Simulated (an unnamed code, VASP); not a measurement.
**Ti3Sn: VASP beside the unnamed code**

Aim: how closely do two programs agree when they are given the same cell, functional and k mesh? The cell is taken from a series of runs on this material, whose earlier steps may have relaxed, scaled, displaced or heated it; both programs get it as it stands.

Calculated with the unnamed code; plane waves, with VASP 6.6.1 beside it; r2SCAN.

### Step 1. The structure

It takes space group Pm-3m (No. 221, cubic). The conventional cell has a = 4.157 Å, b = 4.157 Å, c = 4.157 Å, α = 90.00°, β = 90.00°, γ = 90.00°. Nearest to Sn lie 12 Ti at 2.94 Å. Ti has 4 Sn at 2.94 Å and 8 Ti at 2.94 Å nearest. Farther neighbours are not listed.

### Step 2. VASP: single point, r2SCAN

A single point takes one fixed geometry, so differences don't come from the geometry; what else differs is listed under the comparison.

Lines of VASP's logs that name or quote its potential files are left out.

INCAR

```
SYSTEM = Ti3Sn
PREC = Accurate
ENCUT = 550
EDIFF = 1E-06
NELM = 120
ISMEAR = -1
SIGMA = 0.05
LREAL = .FALSE.
ALGO = Normal
METAGGA = R2SCAN
LASPH = .TRUE.
NBANDS = 31
LORBIT = 11
LWAVE = .FALSE.
LCHARG = .FALSE.
ISIF = 2
GGA_COMPAT = .FALSE.
LMIXTAU = .TRUE.
```

POSCAR

```
Ti3Sn
1.0
    4.1569288900      0.0000000000      0.0000000000
    0.0000000000      4.1569288900      0.0000000000
    0.0000000000      0.0000000000      4.1569288900
Sn Ti
1 3
Direct
    0.0000000000      0.0000000000      0.0000000000
    0.0000000000      0.5000000000      0.5000000000
    0.5000000000      0.0000000000      0.5000000000
    0.5000000000      0.5000000000      0.0000000000
```

KPOINTS

```
Automatic mesh
0
Gamma
8 8 8
0 0 0
```

Potentials, in the order of the species: Sn_d and Ti_sv (PBE family, release 64).

The run is started by

```sh
$ mpirun -np 1 vasp_std
```

Numbers of over 12 decimals in the logs are rounded to 6 here.

The program printed:

```text
[banner, memory and clock lines left out]
running    1 mpi-ranks, on    1 nodes
 distrk:  each k-point on    1 cores,    1 groups
 distr:  one band on    1 cores,    1 groups

 POSCAR found type information on POSCAR SnTi
 POSCAR found :  2 types and       4 ions
|                                                                             |
|               ----> ADVICE to this user running VASP <----                  |
|                                                                             |
|     You enforced a specific xc type in the INCAR file but a different       |
|     [... a line on the potential file left out ...]
|     I HOPE YOU KNOW WHAT YOU ARE DOING!                                     |
|                                                                             |

 LDA part: xc-table for (None), standard interpolation
 POSCAR, INCAR and KPOINTS ok, starting setup
 FFT: planning ... GRIDC
 FFT: planning ... GRID_SOFT
 FFT: planning ... GRID
 WAVECAR not read
 entering main loop
       N       E                     dE             d eps       ncg     rms          rms(c)
DAV:   1     0.599148256303E+03    0.59915E+03   -0.26893E+04  2178   0.238E+03
DAV:   2     0.112112300387E+02   -0.58794E+03   -0.57873E+03  2170   0.647E+02
DAV:   3    -0.665120510214E+02   -0.77723E+02   -0.75634E+02  3007   0.207E+02
DAV:   4    -0.791825198137E+02   -0.12670E+02   -0.12042E+02  3325   0.660E+01
DAV:   5    -0.798515359087E+02   -0.66902E+00   -0.66818E+00  3291   0.144E+01    0.181E+01
DAV:   6    -0.666896151621E+02    0.13162E+02   -0.35855E+01  2621   0.578E+01    0.324E+00
DAV:   7    -0.634684251265E+02    0.32212E+01   -0.29250E+00  3025   0.135E+01    0.221E+00
DAV:   8    -0.645732642513E+02   -0.11048E+01   -0.16279E+00  2388   0.920E+00    0.138E+00
DAV:   9    -0.648018993257E+02   -0.22864E+00   -0.47246E-01  2506   0.612E+00    0.510E-01
DAV:  10    -0.647160475320E+02    0.85852E-01   -0.13451E-01  3206   0.191E+00    0.635E-01
DAV:  11    -0.647316760776E+02   -0.15629E-01   -0.11834E-02  2833   0.943E-01    0.429E-01
DAV:  12    -0.648021031624E+02   -0.70427E-01   -0.56447E-02  2359   0.194E+00    0.166E-01
DAV:  13    -0.648014266032E+02    0.67656E-03   -0.32946E-03  2965   0.482E-01    0.101E-01
DAV:  14    -0.648018305318E+02   -0.40393E-03   -0.26060E-04  3304   0.119E-01    0.785E-02
DAV:  15    -0.648008478834E+02    0.98265E-03   -0.19784E-03  2863   0.348E-01    0.573E-02
DAV:  16    -0.648014870201E+02   -0.63914E-03   -0.52927E-04  2597   0.180E-01    0.231E-02
DAV:  17    -0.648014601958E+02    0.26824E-04   -0.76625E-05  3274   0.636E-02    0.105E-02
DAV:  18    -0.648014792896E+02   -0.19094E-04   -0.54887E-05  2637   0.568E-02    0.941E-03
DAV:  19    -0.648014742475E+02    0.50421E-05   -0.32140E-05  2637   0.538E-02    0.210E-03
DAV:  20    -0.648014737829E+02    0.46454E-06   -0.40988E-06  2086   0.193E-02
   1 F= -.64801474E+02 E0= -.64781737E+02  d E =-.394733E-01
```

OUTCAR, selected parts (step 2):

```text
ion  position               nearest neighbor table
   1  0.000  0.000  0.000-   2 2.94   3 2.94   4 2.94   2 2.94   3 2.94   2 2.94   4 2.94   2 2.94
                             3 2.94   4 2.94   3 2.94   4 2.94
   2  0.000  0.500  0.500-   1 2.94   1 2.94   1 2.94   1 2.94
   3  0.500  0.000  0.500-   1 2.94   1 2.94   1 2.94   1 2.94
   4  0.500  0.500  0.000-   1 2.94   1 2.94   1 2.94   1 2.94

  LATTYP: Found a simple cubic cell.
 ALAT       =     4.1569288900

 Subroutine GETGRP returns: Found 48 space group operations
 (whereof 48 operations were pure point group operations)

The static configuration has the point symmetry O_h .

 Found     35 irreducible k-points:

   k-points           NKPTS =     35   k-points in BZ     NKDIM =     35   number of bands    NBANDS=     31

   dimension x,y,z NGX =    32 NGY =   32 NGZ =   32
   dimension x,y,z NGXF=    64 NGYF=   64 NGZF=   64

   ENCUT  =  550.0 eV  40.42 Ry    6.36 a.u.   7.95  7.95  7.95*2*pi/ulx,y,z

   NELECT =      50.0000    total number of electrons

 k-points in reciprocal lattice and weights: Automatic mesh
   0.00000000  0.00000000  0.00000000       0.002
   0.12500000  0.00000000  0.00000000       0.012
   0.25000000  0.00000000  0.00000000       0.012
   0.37500000  0.00000000  0.00000000       0.012
   0.50000000  0.00000000  0.00000000       0.006
   0.12500000  0.12500000  0.00000000       0.023
   0.25000000  0.12500000  0.00000000       0.047
   0.37500000  0.12500000  0.00000000       0.047
   0.50000000  0.12500000  0.00000000       0.023
[...]
0.50000000  0.50000000  0.37500000       0.012
   0.50000000  0.50000000  0.50000000       0.002

 average (electrostatic) potential at core
       1-102.5755       2 -75.9424       3 -75.9424       4 -75.9424

 E-fermi :   9.4030

 k-point     1 :       0.0000    0.0000    0.0000
  band No.  band energies     occupation
    ...
     23       8.2309      2.00000
     24       8.2309      2.00000
     25       8.8571      1.99996
     26       8.8571      1.99996
     27       8.8571      1.99996
     28      11.0828      0.00000
     29      11.0828      0.00000
     30      11.0828      0.00000
     31      12.5026      0.00000

 k-point     2 :       0.1250    0.0000    0.0000
  band No.  band energies     occupation
    ...
     23       7.9874      2.00000
     24       8.2823      2.00000
     25       9.0246      1.99897
     26       9.0246      1.99897
     27       9.1898      1.97227
     28      10.9911      0.00000
     29      11.2865      0.00000
     30      11.2865      0.00000
     31      12.3792      0.00000

 k-point     3 :       0.2500    0.0000    0.0000
  band No.  band energies     occupation
    ...
     22       7.6054      2.00000
     23       8.1181      2.00000
     24       8.4209      2.00000
     25       9.2981      1.78160
     26       9.2981      1.78160
     27       9.6216      0.02495
     28      10.7572      0.00000
     29      11.5100      0.00000
     30      11.5100      0.00000
     31      12.0060      0.00000

  Total        0.0946101      0.0946101      0.0946101      0.0000000      0.0000000      0.0000000
  in kB        2.1102314      2.1102314      2.1102314      0.0000000      0.0000000      0.0000000
  external PRESSURE =       2.1102314 kB  Pullay stress =       0.0000000 kB

  energy-cutoff  :      550.00
  volume of cell :       71.83
      direct lattice vectors                 reciprocal lattice vectors
     4.156928890  0.000000000  0.000000000     0.240562210  0.000000000  0.000000000
     0.000000000  4.156928890  0.000000000     0.000000000  0.240562210  0.000000000
     0.000000000  0.000000000  4.156928890     0.000000000  0.000000000  0.240562210

 POSITION                                       TOTAL-FORCE (eV/Angst)
 -----------------------------------------------------------------------------------
      0.00000      0.00000      0.00000         0.000000      0.000000      0.000000
      0.00000      2.07846      2.07846         0.000000      0.000000      0.000000
      2.07846      0.00000      2.07846         0.000000      0.000000      0.000000
      2.07846      2.07846      0.00000         0.000000      0.000000      0.000000
 -----------------------------------------------------------------------------------
    total drift:                                0.000000     -0.000000     -0.000000

  FREE ENERGIE OF THE ION-ELECTRON SYSTEM (eV)
  ---------------------------------------------------
  free  energy   TOTEN  =       -64.8014737829 eV

  energy  without entropy=      -64.7620004924  energy(sigma->0) =      -64.78173714

 total charge
# of ion       s       p       d       tot
------------------------------------------
    1        1.070   1.545  10.011  12.626
    2        2.208   6.120   1.879  10.207
    3        2.208   6.120   1.879  10.207
    4        2.208   6.120   1.879  10.207
--------------------------------------------------
tot          7.695  19.903  15.650  43.247

[... 3 further parts left out ...]
```

The run ends at a pressure of 0.21 GPa.

### Step 3. The unnamed code: single point, r2SCAN

The unnamed code runs on its default PAW (the set named soft_2) files.

The same cell, functional, mesh and smearing now go to the unnamed code, which takes its cutoff from its data sets.

input.yaml

```yaml
crystal:
  lattice:
    - [4.15692889, 0.0, 0.0]
    - [0.0, 4.15692889, 0.0]
    - [0.0, 0.0, 4.15692889]
  atoms:
    - { symbol: Sn, position: [0.0, 0.0, 0.0] }
    - { symbol: Ti, position: [0.0, 0.5, 0.5] }
    - { symbol: Ti, position: [0.5, 0.0, 0.5] }
    - { symbol: Ti, position: [0.5, 0.5, 0.0] }
kpoints:
  mp_grid: { grid: [8, 8, 8] }
  band_path:
    path:
      - [[0.0, 0.0, 0.0], [0.0, 0.5, 0.0], [0.5, 0.5, 0.0], [0.0, 0.0, 0.0], [0.5, 0.5, 0.5], [0.0, 0.5, 0.0]]
      - [[0.5, 0.5, 0.5], [0.5, 0.5, 0.0]]
    npoints: 8
scf:
  occupations: { method: fermi_dirac, width: 0.05 }
  n_extra_bands: 10
hamiltonian:
  xc: r2scan
  pseudopotentials: { kind: paw }
output:
  forces: true
  stress: true
  dos:
    projected: true
    de: 0.05
    e_range: [-30, 12]
    nscf_kmesh: { grid: [12, 12, 12] }
  fatbands: true
  eigenstates:
    kpoints:
      - [0.0, 0.0, 0.0]
      - [0.0, 0.08333333, 0.0]
      - [0.0, 0.16666667, 0.0]
      - [0.0, 0.25, 0.0]
      - [0.0, 0.33333333, 0.0]
      - [0.0, 0.41666667, 0.0]
      - [0.0, 0.5, 0.0]
      - [0.0, -0.41666667, 0.0]
      - [0.0, -0.33333333, 0.0]
      - [0.0, -0.25, 0.0]
      - [0.0, -0.16666667, 0.0]
      - [0.0, -0.08333333, 0.0]
      - [0.0625, 0.0, 0.0625]
      - [0.125, 0.0, 0.125]
      - [0.1875, 0.0, 0.1875]
      - [0.25, 0.0, 0.25]
      - [-0.30357143, -0.30357143, 0.0]
      - [-0.35714286, -0.35714286, 0.0]
      - [-0.41071429, -0.41071429, 0.0]
      - [-0.46428571, -0.46428571, 0.0]
      - [0.48214286, 0.48214286, 0.0]
      - [0.42857143, 0.42857143, 0.0]
      - [0.375, 0.375, 0.0]
      - [0.32142857, 0.32142857, 0.0]
      - [0.26785714, 0.26785714, 0.0]
      - [0.21428571, 0.21428571, 0.0]
      - [0.16071429, 0.16071429, 0.0]
      - [0.10714286, 0.10714286, 0.0]
      - [0.05357143, 0.05357143, 0.0]
      - [0.05, 0.05, 0.05]
      - [0.1, 0.1, 0.1]
      - [0.15, 0.15, 0.15]
      - [0.2, 0.2, 0.2]
      - [0.25, 0.25, 0.25]
      - [0.3, 0.3, 0.3]
      - [0.35, 0.35, 0.35]
      - [0.4, 0.4, 0.4]
      - [0.45, 0.45, 0.45]
      - [0.5, 0.5, 0.5]
      - [0.5, -0.4375, 0.4375]
      - [0.5, -0.375, 0.375]
      - [0.5, -0.3125, 0.3125]
      - [0.5, -0.25, 0.25]
      - [0.5, -0.1875, 0.1875]
      - [0.5, -0.125, 0.125]
      - [0.5, -0.0625, 0.0625]
      - [0.5, 0.0, 0.0]
      - [0.41666667, 0.0, 0.0]
      - [0.33333333, 0.0, 0.0]
      - [0.25, 0.0, 0.0]
      - [0.16666667, 0.0, 0.0]
      - [0.08333333, 0.0, 0.0]
    e_range: [-9.0, 4.0]
    unfold: { supercell_matrix: [[-1, 1, 1], [1, -1, 1], [1, 1, -1]] }
  write_density: true
  write_potential: true
  elf: true
  volumetric_format: npy
```

The run is started by

```sh
$ dft run input.yaml --threads 4 --pin off --max-ram 10240MiB --backend cpu --events-out ev --progress --plain --runs-dir out
```

The program printed:

```text
scf.n_extra_bands = 10 over 25 filled bands (N_el = 50.0): the run solves 35 bands
Engine: dft, x86_64-unknown-linux-gnu
Pseudopotentials: kind: paw
Pseudopotential: Sn, paw, valence charge 14, recommended cutoff 500 eV (meta_gga), Sn.paw
Pseudopotential: Ti, paw, valence charge 12, recommended cutoff 500 eV (meta_gga), Ti.paw
Functional definition: r2SCAN
  parameter k0 = 0.174
  parameter k1 = 0.065
  parameter a1 = 4.9479
  exchange = r2scan_x(k0 = k0, k1 = k1, a1 = a1)
  correlation = r2scan_c
Crystal: 4 atoms, lattice volume = 71.832 Å³
Basis set: ecut = 500 eV, 1839 PW (Γ), exchange–correlation on 128×128×128 points (64 copies of the dense FFT grid, shifted against one another)
Bands: 35, of which v1, the nominal top of the filled ones, is band 25 counted from 1 (24 counted from 0)
Symmetry: 48 space group operations
Space group: Pm-3m (ITA 221), of the structure as read, at distance tolerance 4.2e-5 Å
k-points: 35 of 512
Non-local potential: Sn, projectors of the file, l = 0: 2, l = 1: 2, l = 2: 2, l = 3: 2
Non-local potential: Ti, projectors of the file, l = 0: 3, l = 1: 2, l = 2: 3, l = 3: 1
PAW form: soft (Blöchl's): semilocal exchange-correlation on the pseudo side does not see the compensation charge
PAW frozen core: Sn, regenerated for the run's functional (the file was generated under x = pbe(κ = 0.804, μ = 0.219515), c = pbe(β = 0.066725))
PAW frozen core: Ti, regenerated for the run's functional (the file was generated under x = pbe(κ = 0.804, μ = 0.219515), c = pbe(β = 0.066725))
PAW one-centre angular grid: Sn, 590 points (default); XC on 249 of its mesh's 2787 points in the sphere
PAW one-centre angular grid: Ti, 590 points (default); XC on 160 Gauss nodes
Initial density: superposition of atomic densities (neutral atoms: chi_scale 0, normalization atom), corrected by the library's trained network
Initial wavefunctions: pseudopotential atomic-orbital guess
Functional: x = r2scan, c = r2scan; τ floored in thin density (d = 2e-4 eV/Å³)
SCF iter   1: F=—  HF=-13552.926443 eV  |F-HF|=—  |Δ(HF+E_count)|=         —  Δρ=1.73e-2  dr2=2.46e-1  dr2_τ=3.76e-2  ethr=1.77e-3  ⟨swp⟩=5.7  Hψ=5099  notcnv=0  defer=6
preconditioner: auto → Kerker (q_TF=auto, 2.568 Å⁻¹)  [metal: Δε(μ)=0.028 eV  Ē_g=12.386 eV  σ=0.050 eV  W_gap=0.14  n_scr=18 (ndim 8)  ℏωp=22.3 eV  f_vac=0.000  D(μ)=4.28/eV (n_scr^D=32)]
SCF iter   2: F=—  HF=-13552.961005 eV  |F-HF|=—  |Δ(HF+E_count)|=   3.46e-2  Δρ=5.09e-3  dr2=2.20e-2  dr2_τ=2.14e-3  ethr=4.92e-4  ⟨swp⟩=2.3  Hψ=2413  notcnv=0  defer=62
SCF iter   3: F=—  HF=-13552.959128 eV  |F-HF|=—  |Δ(HF+E_count)|=   1.88e-3  Δρ=2.16e-3  dr2=2.72e-3  dr2_τ=2.86e-4  ethr=4.40e-5  ⟨swp⟩=2.0  Hψ=1686  notcnv=0  defer=62
SCF iter   4: F=—  HF=-13552.960148 eV  |F-HF|=—  |Δ(HF+E_count)|=   1.02e-3  Δρ=4.31e-4  dr2=1.16e-4  dr2_τ=4.41e-6  ethr=5.45e-6  ⟨swp⟩=3.0  Hψ=2065  notcnv=0  defer=62
SCF iter   5: F=—  HF=-13552.960176 eV  |F-HF|=—  |Δ(HF+E_count)|=   2.72e-5  Δρ=7.79e-5  dr2=4.16e-6  dr2_τ=2.50e-7  ethr=2.32e-7  ⟨swp⟩=2.5  Hψ=1808  notcnv=0  defer=62
SCF iter   6: F=—  HF=-13552.960184 eV  |F-HF|=—  |Δ(HF+E_count)|=   8.01e-6  Δρ=1.91e-5  dr2=2.87e-7  dr2_τ=5.32e-9  ethr=8.33e-9  ⟨swp⟩=2.1  Hψ=1527  notcnv=0  defer=62
SCF iter   7: F=-13552.960184 eV  HF=-13552.960184 eV  |F-HF|=2.13e-8  |Δ(HF+E_count)|=   1.98e-8  Δρ=6.28e-6  dr2=3.66e-8  dr2_τ=9.34e-10  ethr=2.00e-10  ⟨swp⟩=12.4  Hψ=6728  notcnv=0
SCF 1 converged in 7 iterations: F = -13552.960184 eV  dr2 = 3.66e-8
  greatest PAW one-centre occupation: 1.001 electrons in one spin orbital (limit 2), on the Ti atom at site 3 (counted from 0), in its partial waves of l = 1
NSCF: frozen V_eff on 50 k-points
NSCF: frozen V_eff on 84 k-points
[...]
SCF converged after 7 iterations
Free energy (F): -13552.960184 eV
Harris-Foulkes:  -13552.960184 eV  (|F-HF|=2.13e-8)
Internal energy: -13552.920612 eV  (E = F + TS)
E sigma→0 (E₀):  -13552.940398 eV
Entropy (-TS):   -0.039571 eV (-9.893 meV/atom)
Fermi energy:    14.054789 eV
--- Per-component energies (eV) ---
  E_band       = -531.494080
  E_kinetic    = 1007.789268
  E_local      = -3029.830462  (includes V_loc(G=0)·N_el)
  E_nonlocal   = -8.210367
  E_hartree    = 1440.135687
  E_xc         = -654.060496
  E_vxc        = -504.545404  (∫ρ·V_xc dr)
  E_paw        = -7333.875310  (= ΣΔE_a)
  E_vpaw       = -911.236716  (= ΣTr[D̂ρ^β])
  E_aug_tail   = 0.000263  (compensation charges beyond the density's cutoff)
  E_vtau       = 34.278302  (kinetic-family band-sum trace: ∫τ·v_τ [+ j·A + Jᵃ·Aᵃ] dr)
  E_ewald      = -4974.844144
  E_core_change = -0.025052  (= ΣΔE_core)
  E_smearing   = -0.039571  (= −TS)
  E_closure    = -0.000000  (closes the sum)
  Σ components = -13552.960184   (vs F -13552.960184, Δ=0.00e0)
--- Forces (eV/Å), atoms counted from 1 ---
  atom   1  Sn    -0.00000000     0.00000000     0.00000000
  atom   2  Ti     0.00000000     0.00000000     0.00000000
  atom   3  Ti    -0.00000000    -0.00000000    -0.00000000
  atom   4  Ti    -0.00000000    -0.00000000     0.00000000
  max |Σ_I F_I| component: 2.87e-29 eV/Å
--- Stress (GPa, compression-positive) ---
       -0.186356      -0.000000       0.000000
        0.000000      -0.186356       0.000000
        0.000000       0.000000      -0.186356
  P = ⅓ Tr σ = -0.1864 GPa (-1.864 kbar)
--- Band table (eV; the first three rows and the last of 35) ---
  k-point 0: bands = [... 21 lower, 12.8827, 12.8827, 12.8827, 13.5175, 13.5175, 13.5175, 15.7333, 15.7333, ... 6 higher]
  k-point 1: bands = [... 21 lower, 12.6422, 12.6422, 12.9339, 13.6809, 13.6809, 13.8458, 15.6421, 15.9381, ... 6 higher]
  k-point 2: bands = [... 21 lower, 12.2621, 12.7699, 13.0721, 13.9510, 13.9510, 14.2738, 15.4092, 16.1609, ... 6 higher]
  k-point 34: bands = [... 21 lower, 11.9732, 11.9732, 11.9732, 14.4610, 14.6674, 14.6674, 14.6674, 15.9402, ... 6 higher]
```

The job ended after 5.4 s (4 threads of AMD EPYC 9R14 (Zen 4), shared host; peak memory 0.71 GiB).

### Step 4. Side by side

Known differences besides the potentials themselves: VASP keeps PBE cores, the unnamed code makes them for the functional; the cutoff is 500 eV in the unnamed code and 550 eV in VASP; in our runs with r2SCAN, forces from VASP's data set Ti_sv part from the unnamed code's all-electron ones, so neither program is the reference here. Total energies have different zeros and are not compared.

The two programs side by side:

| quantity | unnamed code | VASP | difference |
| --- | --- | --- | --- |
| pressure (GPa) | -0.19 | 0.21 | -0.40 |

### Step 5. What came out

```
difference in pressure (single point, r2SCAN) : -0.40 GPa
```

What this shows: The difference in pressure is -0.40 GPa (single point, r2SCAN), within the 1 GPa picked in this series as the mark of a large difference. How closely two codes agree says nothing of how well the functional describes the real material.

[Lines on the potential files, build, host, timing and source positions are cut from VASP's logs without a mark.]

[Logs are printed without paths, hosts, clocks, repeated set-up lines and the standing remarks that a program may print on its own settings, such as how far it seeks lower states.]

[Hosts, paths, dates, database ids (printed as entryN), source tags and the programs' standing remarks are cut or masked in the printed files.]

[VASP runs that did not converge can be left out without a line of their own.]
